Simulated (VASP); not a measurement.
# CdBr2 (R-3m) in VASP: notebook

The runs below take CdBr2 through single point, with PBEsol.

Everything below comes from runs of VASP 6.6.1. Logs are shortened: lines on timing, memory, paths and dates and some standing lists are left out, and cuts for length are marked.

**1. The cell of the first run**

Symmetry: R-3m, No. 166, trigonal system. Conventional cell: a = 3.831 Å, b = 3.831 Å, c = 18.110 Å, α = 90.00°, β = 90.00°, γ = 120.00°. Cd (site symmetry -3m) has 6 Br at 2.68 Å within 3.5 Å. Br (site symmetry 3m) has 3 Cd at 2.68 Å within 3.5 Å.

**2. Single point, PBEsol (strain -0.030 along x and y, -0.030 along z)**

File INCAR:

```
SYSTEM = CdBr2
ALGO = Normal
EDIFF = 1E-7
ENCUT = 520
GGA = PS
ISIF = 2
ISMEAR = 0
LASPH = .True.
LCHARG = .False.
LREAL = .False.
LWAVE = .False.
NBANDS = 20
NELM = 60
PREC = Accurate
SIGMA = 0.05
```

File KPOINTS:

```
k-points
0
Gamma
  6 6 6
  0 0 0
```

File POSCAR:

```
CdBr2
1.0
    1.9157499276      1.1060587364      6.0366301000
   -1.9157499276      1.1060587364      6.0366301000
    0.0000000000     -2.2121174728      6.0366301000
Cd Br
1 2
Direct
    0.0000000000      0.0000000000      0.0000000000
    0.2500000000      0.2500000000      0.2500000000
    0.7500000000      0.7500000000      0.7500000000
```

Potentials or basis: VASP PAW PBE potentials, release 64 (Cd, Br).

The run is started by

```console
> cat potpaw_PBE.64/Cd/POTCAR potpaw_PBE.64/Br/POTCAR > POTCAR
> mpirun -np 1 vasp_std > vasp.out
```

OUTCAR:

```text
SYSTEM = CdBr2
   EDIFF = 1E-7
   ENCUT = 520
   GGA = PS
   ISIF = 2
   ISMEAR = 0
   LASPH = .True.
   LREAL = .False.
   NELM = 60
   PREC = Accurate

 ion  position               nearest neighbor table
   1  0.000  0.000  0.000-   3 2.68   3 2.68   2 2.68   2 2.68   3 2.68   2 2.68
   2  0.250  0.250  0.250-   1 2.68   1 2.68   1 2.68
   3  0.750  0.750  0.750-   1 2.68   1 2.68   1 2.68

  LATTYP: Found a trigonal (rhomboedric) cell.
 ALAT       =     6.4291808714
 COS(alpha) =     0.8224190629

  Lattice vectors:

 A1 = (   1.9157499276,   1.1060587364,   6.0366301000)
 A2 = (  -1.9157499276,   1.1060587364,   6.0366301000)
 A3 = (   0.0000000000,  -2.2121174728,   6.0366301000)

Analysis of symmetry for initial positions (statically):
=====================================================================
 Subroutine PRICEL returns:
 Original cell was already a primitive cell.

 Routine SETGRP: Setting up the symmetry group for a
 trigonal (rhombohedral) supercell.

 Subroutine GETGRP returns: Found 12 space group operations
 (whereof 12 operations were pure point group operations)
 out of a pool of 12 trial point group operations.

The static configuration has the point symmetry D_3d.

Analysis of symmetry for dynamics (positions and initial velocities):
=====================================================================
 Subroutine PRICEL returns:
 Original cell was already a primitive cell.

 Routine SETGRP: Setting up the symmetry group for a
 trigonal (rhombohedral) supercell.

 Subroutine GETGRP returns: Found 12 space group operations
 (whereof 12 operations were pure point group operations)
 out of a pool of 12 trial point group operations.

The dynamic configuration has the point symmetry D_3d.

 Subroutine INISYM returns: Found 12 space group operations
 (whereof 12 operations are pure point group operations),
 and found     1 'primitive' translations

----------------------------------------------------------------------------------------

                                     Primitive cell

  volume of cell :      76.7473

  direct lattice vectors                    reciprocal lattice vectors
     1.915749928  1.106058736  6.036630100     0.260994398  0.150685186  0.055218446
    -1.915749928  1.106058736  6.036630100    -0.260994398  0.150685186  0.055218446
     0.000000000 -2.212117473  6.036630100     0.000000000 -0.301370372  0.055218446

  length of vectors
     6.429180871  6.429180871  6.429180871     0.306387301  0.306387301  0.306387301

  position of ions in fractional coordinates (direct lattice)
     0.000000000  0.000000000  0.000000000
     0.250000000  0.250000000  0.250000000
     0.750000000  0.750000000  0.750000000

  ion indices of the primitive-cell ions
   primitive index   ion index
                 1           1
                 2           2
                 3           3

----------------------------------------------------------------------------------------

 KPOINTS: k-points

Automatic generation of k-mesh.
 Grid dimensions read from file:
 generate k-points for:    6    6    6

 Generating k-lattice:

  Cartesian coordinates                     Fractional coordinates (reciprocal lattice)
     0.043499066  0.025114198  0.009203074     0.166666667  0.000000000  0.000000000
    -0.043499066  0.025114198  0.009203074     0.000000000  0.166666667  0.000000000
     0.000000000 -0.050228395  0.009203074     0.000000000  0.000000000  0.166666667

  Length of vectors
     0.051064550  0.051064550  0.051064550

  Shift w.r.t. Gamma in fractional coordinates (k-lattice)
     0.000000000  0.000000000  0.000000000

 Subroutine IBZKPT returns following result:
 ===========================================

 Found     32 irreducible k-points:

 Following reciprocal coordinates:
            Coordinates               Weight
  0.000000  0.000000  0.000000      1.000000
  0.166667 -0.000000  0.000000      6.000000
  0.333333 -0.000000  0.000000      6.000000
  0.500000  0.000000 -0.000000      3.000000
  0.166667  0.166667  0.000000      6.000000
  0.333333  0.166667 -0.000000     12.000000
[... 16 lines left out ...]
  0.500000  0.500000  0.166667      6.000000
 -0.333333  0.500000  0.166667     12.000000
 [... further k-points ...]
   k-points           NKPTS =     32   k-points in BZ     NKDIM =     32   number of bands    NBANDS=     20
   number of dos      NEDOS =    301   number of ions     NIONS =      3
   total plane-waves  NPLWV = 110592
   dimension x,y,z NGX =    48 NGY =   48 NGZ =   48
   dimension x,y,z NGXF=    96 NGYF=   96 NGZF=   96
   ions per type =               1   2
   NGX,Y,Z   is equivalent  to a cutoff of  12.41, 12.41, 12.41 a.u.
   NGXF,Y,Z  is equivalent  to a cutoff of  24.82, 24.82, 24.82 a.u.
 SYSTEM =  CdBr2
   PREC   = accura    normal or accurate (medium, high low for compatibility)
   ISTART =      0    job   : 0-new  1-cont  2-samecut
   ICHARG =      2    charge: 1-file 2-atom 10-const
   ISPIN  =      1    spin polarized calculation?
   LNONCOLLINEAR =      F non collinear calculations
   LSORBIT =      F    spin-orbit coupling
   LASPH  =      T    aspherical Exc in radial PAW
   ENCUT  =  520.0 eV  38.22 Ry    6.18 a.u.  11.95 11.95 11.95*2*pi/ulx,y,z
   NELM   =     60;   NELMIN=  2; NELMDL= -5     # of ELM steps
   EDIFF  = 0.1E-06   stopping-criterion for ELM
   LREAL  =      F    real-space projection
   EDIFFG = 0.1E-05   stopping-criterion for IOM
   NSW    =      0    number of steps for IOM
   IBRION =     -1    ionic relax: 0-MD 1-quasi-New 2-CG
   NFREE  =      0    steps in history (QN), initial steepest desc. (CG)
   ISIF   =      2    stress and relaxation
   ISYM   =      2    0-nonsym 1-usesym 2-fastsym
   POTIM  = 0.5000    time-step for ionic-motion
   TEBEG  =    0.0;   TEEND  =   0.0 temperature during run
   PSTRESS=    0.0 pullay stress
   NELECT =      26.0000    total number of electrons
   NUPDOWN=      -1.0000    fix difference up-down
   EMIN   =  10.00;   EMAX   =-10.00  energy-range for DOS
   EFERMI =   0.00;   METHOD = LEGACY
   ISMEAR =     0;   SIGMA  =   0.05  broadening in eV -4-tet -1-fermi 0-gaus
   EFERMI_NEDOS =   21; number of points for ismear=-14 and -15
   IALGO  =     38    algorithm
   IMIX   =      4    mixing-type and parameters
     AMIX     =   0.40;   BMIX     =  1.00
     AMIX_MAG =   1.60;   BMIX_MAG =  1.00
  volume/ion in A,a.u.               =      25.58       172.64
  Fermi-wavevector in a.u.,A,eV,Ry     =   1.141244  2.156638 17.720729  1.302437
  Thomas-Fermi vector in A             =   2.277944
   LORBIT       =      0    0 simple, 1 ext, 2 COOP (PROOUT), +10 PAW based schemes
   GGA     = PS    functional components
   LHFCALC =     F    Hartree Fock is set to
   AEXX    =    0.0000 exact exchange contribution
   IVDW    =     0    specifies the selected vdW correction
   LEPSILON=     F    determine dielectric tensor
   LRPA    =     F    only Hartree local field effects (RPA)
 non-spin polarized calculation
 Gauss-broadening in eV      SIGMA  =   0.05
  energy-cutoff  :      520.00
  volume of cell :       76.75
 maximum number of plane-waves:      2086
   NGX = 23   NGY = 23   NGZ = 23

 number of electron      25.9999999 magnetization

 Free energy of the ion-electron system (eV)
  ---------------------------------------------------
  ext. energy  EPLUGINS =         0.00000000
  ---------------------------------------------------
  free energy    TOTEN  =        -7.28118553 eV

  energy without entropy =       -7.28118553  energy(sigma->0) =       -7.28118553

 E-fermi :   1.0293     XC(G=0):  -9.4909

 val. band max:        0.7914525886   @ k =  -0.1667   0.1667   0.0000
 cond. band min:       3.8112490900   @ k =   0.0000   0.0000   0.0000
 fundamental gap:      3.0197965014
 Fermi energy:         1.0293282158

 k-point     1 :       0.0000    0.0000    0.0000
  band No.  band energies     occupation
      1     -13.7083      2.00000
      2     -12.8438      2.00000
      3      -6.5162      2.00000
      4      -6.5162      2.00000
      5      -6.3747      2.00000
      6      -6.0732      2.00000
[... 12 lines left out ...]
     19      11.4759      0.00000
     20      11.4759      0.00000

 k-point     2 :       0.1667   -0.0000    0.0000
  band No.  band energies     occupation
      1     -13.5536      2.00000
      2     -12.8387      2.00000
      3      -6.4680      2.00000
      4      -6.4429      2.00000
      5      -6.2792      2.00000
      6      -6.1014      2.00000
[... 12 lines left out ...]
     19      11.6029      0.00000
     20      11.8480      0.00000

 k-point     3 :       0.3333   -0.0000    0.0000
  band No.  band energies     occupation
      1     -13.2056      2.00000
      2     -12.8361      2.00000
      3      -6.4207      2.00000
      4      -6.3561      2.00000
      5      -6.1591      2.00000
      6      -6.0352      2.00000
[... 12 lines left out ...]
     19      10.2887      0.00000
     20      11.4835      0.00000

 k-point     4 :       0.5000    0.0000   -0.0000
  band No.  band energies     occupation
      1     -12.9848      2.00000
      2     -12.8621      2.00000
      3      -6.4226      2.00000
      4      -6.3744      2.00000
      5      -6.1654      2.00000
      6      -5.9350      2.00000
[... 12 lines left out ...]
     19      10.8559      0.00000
     20      11.7519      0.00000

 k-point     5 :       0.1667    0.1667    0.0000
  band No.  band energies     occupation
      1     -13.5409      2.00000
      2     -12.8553      2.00000
      3      -6.4675      2.00000
      4      -6.4331      2.00000
      5      -6.2834      2.00000
      6      -6.1009      2.00000
[... 12 lines left out ...]
     19      11.5049      0.00000
     20      11.7396      0.00000

 k-point     6 :       0.3333    0.1667   -0.0000
  band No.  band energies     occupation
      1     -13.2808      2.00000
      2     -12.8561      2.00000
      3      -6.4262      2.00000
      4      -6.3176      2.00000
      5      -6.1761      2.00000
      6      -6.1106      2.00000
[... 12 lines left out ...]
     19      10.6599      0.00000
     20      11.3560      0.00000

 k-point     7 :       0.5000    0.1667    0.0000
  band No.  band energies     occupation
      1     -12.9917      2.00000
      2     -12.8569      2.00000
      3      -6.3801      2.00000
      4      -6.2889      2.00000
      5      -6.1430      2.00000
      6      -6.0196      2.00000
[... 12 lines left out ...]
     19      10.7236      0.00000
     20      11.7040      0.00000
[... 277 lines left out ...]
 k-point    20 :       0.5000    0.3333    0.1667
  band No.  band energies     occupation
      1     -13.2089      2.00000
      2     -12.9352      2.00000
      3      -6.4184      2.00000
      4      -6.3444      2.00000
      5      -6.1642      2.00000
      6      -6.1220      2.00000
[... 12 lines left out ...]
     19      10.1515      0.00000
     20      11.8552      0.00000

 k-point    21 :      -0.3333    0.3333    0.1667
  band No.  band energies     occupation
      1     -12.9572      2.00000
      2     -12.8902      2.00000
      3      -6.3714      2.00000
      4      -6.2941      2.00000
      5      -6.1345      2.00000
      6      -6.0272      2.00000
[... 12 lines left out ...]
     19      10.9370      0.00000
     20      12.0777      0.00000

 k-point    22 :      -0.1667    0.3333    0.1667
  band No.  band energies     occupation
      1     -13.0012      2.00000
      2     -12.8475      2.00000
      3      -6.3864      2.00000
      4      -6.2859      2.00000
      5      -6.1037      2.00000
      6      -6.0157      2.00000
[... 12 lines left out ...]
     19      10.9081      0.00000
     20      11.7429      0.00000

 k-point    23 :       0.5000    0.5000    0.1667
  band No.  band energies     occupation
      1     -13.0968      2.00000
      2     -12.9509      2.00000
      3      -6.4141      2.00000
      4      -6.3538      2.00000
      5      -6.1317      2.00000
      6      -6.0712      2.00000
[... 12 lines left out ...]
     19      10.7320      0.00000
     20      11.9786      0.00000

 k-point    24 :      -0.3333    0.5000    0.1667
  band No.  band energies     occupation
      1     -12.9329      2.00000
      2     -12.9139      2.00000
      3      -6.3710      2.00000
      4      -6.2948      2.00000
      5      -6.1058      2.00000
      6      -6.0337      2.00000
[... 12 lines left out ...]
     19      11.1488      0.00000
     20      12.4444      0.00000

 [... further k-points ...]
[... 5 lines left out ...]
  --------------------------------------------------------------------------------------
  -------------------------------------------------------------------------------------
  Total        3.1528381      3.1528381      2.9444667      0.0000000     -0.0000000      0.0000000
  in kB       65.8187192     65.8187192     61.4687534      0.0000000     -0.0000000      0.0000000
  external PRESSURE =      64.3687306 kB  Pullay stress =       0.0000000 kB

 VOLUME and BASIS-vectors are now :
 -----------------------------------------------------------------------------
  energy-cutoff  :      520.00
  volume of cell :       76.75
      direct lattice vectors                 reciprocal lattice vectors
     1.915749928  1.106058736  6.036630100     0.260994398  0.150685186  0.055218446
    -1.915749928  1.106058736  6.036630100    -0.260994398  0.150685186  0.055218446
     0.000000000 -2.212117473  6.036630100     0.000000000 -0.301370372  0.055218446

 POSITION                                       TOTAL-FORCE (eV/Angst)
 -----------------------------------------------------------------------------------
      0.00000      0.00000      0.00000         0.000000     -0.000000      0.000000
      0.00000      0.00000      4.52747        -0.000000      0.000000     -0.723379
      0.00000      0.00000     13.58242        -0.000000     -0.000000      0.723379
 -----------------------------------------------------------------------------------
    total drift:                               -0.000000      0.000000      0.000000

  FREE ENERGIE OF THE ION-ELECTRON SYSTEM (eV)
  ---------------------------------------------------
  free  energy   TOTEN  =        -7.2811855340 eV

  energy  without entropy=       -7.2811855340  energy(sigma->0) =       -7.28118553
```

Run time: 54 s. Hardware: 1 thread of Intel Xeon Platinum 8559C (Emerald Rapids), shared host; peak memory 0.32 GiB.

Results:

| Property | Result |
| --- | --- |
| Free energy | -7.2812 eV |
| Pressure | 6.4 GPa |
| Largest force | 0.723 eV/Å |
| Band gap on the k mesh | 3.02 eV (least direct gap 3.21 eV) |

Forces in eV/Å, atoms in the order of the input:
```
Cd   0.000  0.000  0.000
Br   0.000  0.000 -0.723
Br   0.000  0.000  0.723
```

Stress tensor (GPa, compression positive):
```
6.58 0.00 0.00
0.00 6.58 0.00
0.00 0.00 6.15
```

Caveat: the cell differs from its parent crystal (strain -0.030 along x and y, -0.030 along z); the cell stands under pressure; the PAW data sets were made with another functional, which shifts forces and pressure a little. A k mesh can miss the band edges.

**3. Single point, PBEsol (strain -0.030 along x and y, -0.015 along z)**

File INCAR:

```
PREC = Accurate ; ENCUT = 520
EDIFF = 1E-6 ; ISMEAR = 0
SIGMA = 0.05 ; LREAL = False
LASPH = True ; NELM = 100
ALGO = Normal ; ISIF = 2
LWAVE = False ; LCHARG = True
GGA = PS ; LELF = True
LVHAR = True ; NBANDS = 20
```

File KPOINTS:

```
Automatic mesh
0
Gamma
  6 6 6
```

File POSCAR:

```
CdBr2
1.0
    1.9157499276      1.1060587364      6.1299800500
   -1.9157499276      1.1060587364      6.1299800500
    0.0000000000     -2.2121174728      6.1299800500
Cd Br
1 2
Direct
    0.0000000000      0.0000000000      0.0000000000
    0.2500000000      0.2500000000      0.2500000000
    0.7500000000      0.7500000000      0.7500000000
```

Potentials or basis: VASP PAW PBE potentials, release 64 (Cd, Br).

The run is started by

```console
> cat potpaw_PBE.64/Cd/POTCAR potpaw_PBE.64/Br/POTCAR > POTCAR
> mpirun -np 1 vasp_std > vasp.out
```

Wall time 48 s (1 thread of Intel Xeon Platinum 8559C (Emerald Rapids), shared host); peak memory 0.34 GiB.

It converged, with:

```yaml
Free_energy: -7.3221 eV
Pressure: 5.4 GPa
Largest_force: 0.573 eV/Å
Band_gap_on_the_k_mesh: 3.00 eV (least direct gap 3.15 eV)
```

Forces in eV/Å, atoms in the order of the input:
```
Cd   0.000  0.000  0.000
Br   0.000  0.000 -0.573
Br   0.000  0.000  0.573
```

Stress tensor (GPa, compression positive):
```
5.62 0.00 0.00
0.00 5.62 0.00
0.00 0.00 4.87
```

Levels at points of the mesh, in eV from the valence-band top:
```
           k point  band 10  band 11  band 12  band 13  band 14  band 15  band 16  band 17
(0.00, 0.00, 0.00)    -0.56    -0.34    -0.15    -0.15     3.00     5.15     8.02     8.02
(0.50, 0.00, 0.00)    -2.08    -1.63    -0.99    -0.44     4.27     6.27     8.05     8.58
(0.50, 0.50, 0.00)    -1.86    -1.65    -0.10    -0.05     3.39     5.44     7.35     8.33
(0.50, 0.50, 0.50)    -0.72    -0.72     0.00     0.00     4.49     5.27     8.32     8.32
```

Caveat: the cell differs from its parent crystal (strain -0.030 along x and y, -0.015 along z); the cell stands under pressure; the PAW data sets were made with another functional, which shifts forces and pressure a little.

**4. Single point, PBEsol (strain -0.030 along x and y, +0.000 along z)**

File INCAR:

```
PREC     = Accurate       # precision mode
ENCUT    = 520            # plane-wave cutoff, eV
EDIFF    = 1E-6           # SCF threshold, eV
ISMEAR   = 0              # smearing method
SIGMA    = 0.05           # smearing width, eV
LREAL    = F              # projectors in reciprocal space
LASPH    = T              # aspherical terms in the spheres
NELM     = 100            # most SCF steps
ALGO     = Normal         # electronic algorithm
ISIF     = 2              # what is computed and relaxed
LWAVE    = F              # write WAVECAR
LCHARG   = T              # write CHGCAR
GGA      = PS             # functional
LELF     = T              # ELF
LVHAR    = T            
NBANDS   = 20             # bands
```

KPOINTS is that of step 3.

File POSCAR:

```
CdBr2
1.0
    1.9157499276      1.1060587364      6.2233300000
   -1.9157499276      1.1060587364      6.2233300000
    0.0000000000     -2.2121174728      6.2233300000
Cd Br
1 2
Direct
    0.0000000000      0.0000000000      0.0000000000
    0.2500000000      0.2500000000      0.2500000000
    0.7500000000      0.7500000000      0.7500000000
```

The run is started by

```console
> cat potpaw_PBE.64/Cd/POTCAR potpaw_PBE.64/Br/POTCAR > POTCAR
> mpirun -np 1 vasp_std > vasp.out
```

Wall time 64 s (1 thread of Intel Xeon Platinum 8559C (Emerald Rapids), shared host); peak memory 0.35 GiB.

Results (log left out):

| Item | Value |
| --- | --- |
| Free energy | -7.3539 eV |
| Pressure | 4.4 GPa |
| Largest force | 0.425 eV/Å |
| Band gap on the k mesh | 2.94 eV (least direct gap 3.08 eV) |

Forces in eV/Å, atoms in the order of the input:
```
Cd   0.000  0.000  0.000
Br   0.000  0.000 -0.425
Br   0.000  0.000  0.425
```

Stress tensor (GPa, compression positive):
```
4.80 0.00 0.00
0.00 4.80 0.00
0.00 0.00 3.71
```

Levels at points of the mesh, in eV from the valence-band top:
```tsv
k point	band 10	band 11	band 12	band 13	band 14	band 15	band 16	band 17
(0.00, 0.00, 0.00)	-0.54	-0.41	-0.14	-0.14	2.94	5.19	8.08	8.08
(0.50, 0.00, 0.00)	-2.06	-1.58	-0.99	-0.44	4.19	6.25	7.89	8.47
(0.50, 0.50, 0.00)	-1.79	-1.67	-0.13	-0.10	3.35	5.40	7.35	8.32
(0.50, 0.50, 0.50)	-0.68	-0.68	0.00	0.00	4.40	5.27	8.35	8.35
```

Caveat: the cell differs from its parent crystal (strain -0.030 along x and y, +0.000 along z); the cell stands under pressure; the PAW data sets were made with another functional, which shifts forces and pressure a little. A k mesh can miss the band edges.

**5. Summary**

```csv
cell,gap on the mesh (eV),pressure (GPa),largest force (eV/Å)
"a = 6.429 Å, angles 34.7°, 3 atoms",3.02,6.4,0.72
"a = 6.517 Å, angles 34.2°, 3 atoms",3.00,5.4,0.57
"a = 6.605 Å, angles 33.7°, 3 atoms",2.94,4.4,0.42
```

Alike in all rows: task single point; level PBEsol; potentials or basis VASP PAW PBE potentials, release 64 (Cd, Br); no spin polarisation; k mesh 6 × 6 × 6; cutoff (eV) 520; smearing gaussian 0.05 eV.

Caveats: the cell stands under pressure; the PAW data sets were made with another functional, which shifts forces and pressure a little.

Total energies depend on the potentials used, so only differences within one code and one set of settings carry meaning.
